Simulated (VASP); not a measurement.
# Ge (Fd-3m) in VASP: settings compared

The runs below take Ge through single point, relaxation of cell and atoms, with PBEsol, PBE, RPBE, revPBE.

Program: VASP 6.6.1. These are calculated values, not measurements. Logs are shortened: lines on timing, memory, paths and dates and some standing lists are left out, and cuts for length are marked.

**Measured values to compare with.**

From “Temperature-dependent photoluminescence in Ge: experiment and theory”, 2020, arxiv:2003.00143, for a bulk crystal of Ge at 0 K: band gap 0.744 eV (indirect).

How close the calculation comes is told below.

## Step 1: The crystal as given

Symmetry: Fd-3m, No. 227, cubic system. Conventional cell: a = 5.658 Å, b = 5.658 Å, c = 5.658 Å, α = 90.00°, β = 90.00°, γ = 90.00°. Ge (site symmetry -43m) is surrounded by 4 Ge at 2.45 Å.

## Step 2: Single point, PBEsol (grid = ENCUT=350 dk=0.45 cell=3x3x2 ISMEAR=0 SIGMA=0.02 LREAL=Auto EDIFF=1e-06)

Contents of INCAR:

```
ALGO = Fast
EDIFF = 1E-6
ENCUT = 350
GGA = PS
ISIF = 2
ISMEAR = 0
KPAR = 2
LASPH = True
LCHARG = False
LREAL = Auto
LWAVE = False
NBANDS = 264
NCORE = 1
NELM = 120
PREC = Accurate
SIGMA = 0.02
```

Contents of KPOINTS:

```
k-points
0
Gamma
  2 2 3
```

Contents of POSCAR:

```
Ge
1.0
    0.0000000000      8.4867300000      8.4867300000
    8.4867300000      0.0000000000      8.4867300000
    5.6578200000      5.6578200000      0.0000000000
Ge
36
Direct
    0.2500000000      0.2500000000      0.3750000000
    0.2500000000      0.2500000000      0.8750000000
    0.2500000000      0.5833333333      0.3750000000
    0.2500000000      0.5833333333      0.8750000000
    0.2500000000      0.9166666667      0.3750000000
    0.2500000000      0.9166666667      0.8750000000
    0.5833333333      0.2500000000      0.3750000000
    0.5833333333      0.2500000000      0.8750000000
    0.5833333333      0.5833333333      0.3750000000
    0.5833333333      0.5833333333      0.8750000000
    0.5833333333      0.9166666667      0.3750000000
    0.5833333333      0.9166666667      0.8750000000
    0.9166666667      0.2500000000      0.3750000000
    0.9166666667      0.2500000000      0.8750000000
    0.9166666667      0.5833333333      0.3750000000
    0.9166666667      0.5833333333      0.8750000000
    0.9166666667      0.9166666667      0.3750000000
    0.9166666667      0.9166666667      0.8750000000
    0.1666666667      0.1666666667      0.2500000000
    0.1666666667      0.1666666667      0.7500000000
    0.1666666667      0.5000000000      0.2500000000
    0.1666666667      0.5000000000      0.7500000000
    0.1666666667      0.8333333333      0.2500000000
    0.1666666667      0.8333333333      0.7500000000
    0.5000000000      0.1666666667      0.2500000000
    0.5000000000      0.1666666667      0.7500000000
    0.5000000000      0.5000000000      0.2500000000
    0.5000000000      0.5000000000      0.7500000000
    0.5000000000      0.8333333333      0.2500000000
    0.5000000000      0.8333333333      0.7500000000
    0.8333333333      0.1666666667      0.2500000000
    0.8333333333      0.1666666667      0.7500000000
    0.8333333333      0.5000000000      0.2500000000
    0.8333333333      0.5000000000      0.7500000000
    0.8333333333      0.8333333333      0.2500000000
    0.8333333333      0.8333333333      0.7500000000
```

Potentials or basis: VASP PAW PBE potentials, release 64 (Ge_d).

Launch:

```bash
$ cat potpaw_PBE.64/Ge_d/POTCAR > POTCAR
$ mpirun -np 4 vasp_std > vasp.out
```

OUTCAR:

```text
EDIFF = 1E-6
   ENCUT = 350
   GGA = PS
   ISIF = 2
   ISMEAR = 0
   LASPH = True
   LREAL = Auto
   NELM = 120
   PREC = Accurate

 Found      6 irreducible k-points:

 Following reciprocal coordinates:
            Coordinates               Weight
  0.000000  0.000000  0.000000      1.000000
  0.500000  0.000000  0.000000      2.000000
  0.500000  0.500000  0.000000      1.000000
  0.000000  0.000000  0.333333      2.000000
  0.500000  0.000000  0.333333      4.000000
  0.500000  0.500000  0.333333      2.000000
   k-points           NKPTS =      6   k-points in BZ     NKDIM =      6   number of bands    NBANDS=    264
   number of dos      NEDOS =    301   number of ions     NIONS =     36
   total plane-waves  NPLWV = 320000
   dimension x,y,z NGX =    80 NGY =   80 NGZ =   50
   dimension x,y,z NGXF=   160 NGYF=  160 NGZF=  100
   ions per type =              36
   NGX,Y,Z   is equivalent  to a cutoff of  11.08, 11.08, 10.39 a.u.
   NGXF,Y,Z  is equivalent  to a cutoff of  22.16, 22.16, 20.78 a.u.
 SYSTEM =  unknown system
   PREC   = accura    normal or accurate (medium, high low for compatibility)
   ISTART =      0    job   : 0-new  1-cont  2-samecut
   ICHARG =      2    charge: 1-file 2-atom 10-const
   ISPIN  =      1    spin polarized calculation?
   LNONCOLLINEAR =      F non collinear calculations
   LSORBIT =      F    spin-orbit coupling
   LASPH  =      T    aspherical Exc in radial PAW
   ENCUT  =  350.0 eV  25.72 Ry    5.07 a.u.  18.31 18.31 12.21*2*pi/ulx,y,z
   NELM   =    120;   NELMIN=  2; NELMDL= -5     # of ELM steps
   EDIFF  = 0.1E-05   stopping-criterion for ELM
   LREAL  =      T    real-space projection
   EDIFFG = 0.1E-04   stopping-criterion for IOM
   NSW    =      0    number of steps for IOM
   IBRION =     -1    ionic relax: 0-MD 1-quasi-New 2-CG
   NFREE  =      0    steps in history (QN), initial steepest desc. (CG)
   ISIF   =      2    stress and relaxation
   ISYM   =      2    0-nonsym 1-usesym 2-fastsym
   POTIM  = 0.5000    time-step for ionic-motion
   TEBEG  =    0.0;   TEEND  =   0.0 temperature during run
   PSTRESS=    0.0 pullay stress
   NELECT =     504.0000    total number of electrons
   NUPDOWN=      -1.0000    fix difference up-down
   EMIN   =  10.00;   EMAX   =-10.00  energy-range for DOS
   EFERMI =   0.00;   METHOD = LEGACY
   ISMEAR =     0;   SIGMA  =   0.02  broadening in eV -4-tet -1-fermi 0-gaus
   EFERMI_NEDOS =   21; number of points for ismear=-14 and -15
   IALGO  =     68    algorithm
   IMIX   =      4    mixing-type and parameters
     AMIX     =   0.40;   BMIX     =  1.00
     AMIX_MAG =   1.60;   BMIX_MAG =  1.00
  volume/ion in A,a.u.               =      22.64       152.78
  Fermi-wavevector in a.u.,A,eV,Ry     =   1.394756  2.635708 26.468033  1.945346
  Thomas-Fermi vector in A             =   2.518275
   LORBIT       =      0    0 simple, 1 ext, 2 COOP (PROOUT), +10 PAW based schemes
   GGA     = PS    functional components
   LHFCALC =     F    Hartree Fock is set to
   AEXX    =    0.0000 exact exchange contribution
   IVDW    =     0    specifies the selected vdW correction
   LEPSILON=     F    determine dielectric tensor
   LRPA    =     F    only Hartree local field effects (RPA)
 non-spin polarized calculation
 RMM-DIIS sequential band-by-band and
 Gauss-broadening in eV      SIGMA  =   0.02
  energy-cutoff  :      350.00
  volume of cell :      815.00
 maximum number of plane-waves:     12144
 NGX is ok and might be reduce to    80
   NGX = 37   NGY = 37   NGZ = 25

 number of electron     504.0000021 magnetization

 Free energy of the ion-electron system (eV)
  ---------------------------------------------------
  ext. energy  EPLUGINS =         0.00000000
  ---------------------------------------------------
  free energy    TOTEN  =      -176.93401519 eV

  energy without entropy =     -176.93105496  energy(sigma->0) =     -176.93253507

 E-fermi :   4.8789     XC(G=0): -10.1225

 val. band max:        4.8705531004   @ k =   0.0000   0.0000   0.0000
 cond. band min:       4.9919488159   @ k =   0.5000   0.5000   0.0000
 fundamental gap:      0.1213957155
 Fermi energy:         4.8788859793

 k-point     1 :       0.0000    0.0000    0.0000
  band No.  band energies     occupation
      1     -19.9233      2.00000
      2     -19.9233      2.00000
      3     -19.9209      2.00000
      4     -19.9209      2.00000
      5     -19.9149      2.00000
      6     -19.9149      2.00000
[... 256 lines left out ...]
    263       5.8492      0.00000
    264       6.2270      0.00000

 k-point     2 :       0.5000    0.0000    0.0000
  band No.  band energies     occupation
      1     -19.9162      2.00000
      2     -19.9162      2.00000
      3     -19.9162      2.00000
      4     -19.9162      2.00000
      5     -19.9149      2.00000
      6     -19.9149      2.00000
[... 256 lines left out ...]
    263       6.5456      0.00000
    264       6.5788      0.00000

 k-point     3 :       0.5000    0.5000    0.0000
  band No.  band energies     occupation
      1     -19.9209      2.00000
      2     -19.9209      2.00000
      3     -19.9149      2.00000
      4     -19.9149      2.00000
      5     -19.9149      2.00000
      6     -19.9149      2.00000
[... 256 lines left out ...]
    263       6.4656      0.00000
    264       6.5391      0.00000

 k-point     4 :       0.0000    0.0000    0.3333
  band No.  band energies     occupation
      1     -19.9233      2.00000
      2     -19.9233      2.00000
      3     -19.9233      2.00000
      4     -19.9233      2.00000
      5     -19.9233      2.00000
      6     -19.9209      2.00000
[... 256 lines left out ...]
    263       6.5388      0.00000
    264       6.6250      0.00000

 k-point     5 :       0.5000    0.0000    0.3333
  band No.  band energies     occupation
      1     -19.9209      2.00000
      2     -19.9209      2.00000
      3     -19.9209      2.00000
      4     -19.9162      2.00000
      5     -19.9162      2.00000
      6     -19.9149      2.00000
[... 256 lines left out ...]
    263       7.4944      0.00000
    264       7.5019      0.00000

 k-point     6 :       0.5000    0.5000    0.3333
  band No.  band energies     occupation
      1     -19.9209      2.00000
      2     -19.9209      2.00000
      3     -19.9162      2.00000
      4     -19.9162      2.00000
      5     -19.9162      2.00000
      6     -19.9162      2.00000
[... 256 lines left out ...]
    263       7.5141      0.00000
    264       7.5575      0.00000

------------------------ aborting loop because EDIFF is reached ----------------------------------------

  FORCE on cell =-STRESS in cart. coord.  units (eV):
  Direction    XX          YY          ZZ          XY          YZ          ZX
  --------------------------------------------------------------------------------------
  -------------------------------------------------------------------------------------
  Total        3.0799418      3.0799418      3.0789351      0.0031235      0.0005286      0.0005288
  in kB        6.0547080      6.0547080      6.0527290      0.0061403      0.0010391      0.0010395
  external PRESSURE =       6.0540483 kB  Pullay stress =       0.0000000 kB

 VOLUME and BASIS-vectors are now :
 -----------------------------------------------------------------------------
  energy-cutoff  :      350.00
  volume of cell :      815.00
      direct lattice vectors                 reciprocal lattice vectors
     0.000000000  8.486730000  8.486730000    -0.058915507  0.058915507  0.058915507
     8.486730000  0.000000000  8.486730000     0.058915507 -0.058915507  0.058915507
     5.657820000  5.657820000  0.000000000     0.088373260  0.088373260 -0.088373260

 POSITION                                       TOTAL-FORCE (eV/Angst)
 -----------------------------------------------------------------------------------
      4.24336      4.24336      4.24336        -0.000011     -0.000011     -0.000051
      7.07227      7.07227      4.24336        -0.000011     -0.000011     -0.000051
      7.07227      4.24336      7.07227        -0.000011     -0.000011     -0.000051
      9.90118      7.07227      7.07227        -0.000011     -0.000011     -0.000051
      9.90119      4.24336      9.90119        -0.000011     -0.000011     -0.000051
     12.73010      7.07227      9.90119        -0.000011     -0.000011     -0.000051
[... 28 lines left out ...]
      8.48673      8.48673     14.14455         0.000011      0.000011      0.000051
     11.31564     11.31564     14.14455         0.000011      0.000011      0.000051
 -----------------------------------------------------------------------------------
    total drift:                                0.000675      0.000675     -0.000689

  FREE ENERGIE OF THE ION-ELECTRON SYSTEM (eV)
  ---------------------------------------------------
  free  energy   TOTEN  =      -176.9340151871 eV

  energy  without entropy=     -176.9310549590  energy(sigma->0) =     -176.93253507
```

It took 23 min on 4 MPI ranks of Intel Xeon Platinum 8259CL at 2.50GHz (Skylake/Cascade Lake), shared host; peak memory 0.63 GiB.

These settings aren't checked as converged: the numbers below hold their error.

What came out:

```yaml
Free_energy: -176.9340 eV
Band_gap_on_the_k_mesh: none (metal or under the smearing width)
```

Caveat: the cutoff is under 1.25 times the usual one of these potentials, so pressure, stress and relaxed cells hold a basis-set (Pulay) error; the PAW data sets were made with another functional, which shifts forces and pressure a little.

[end of part 1 of 2]
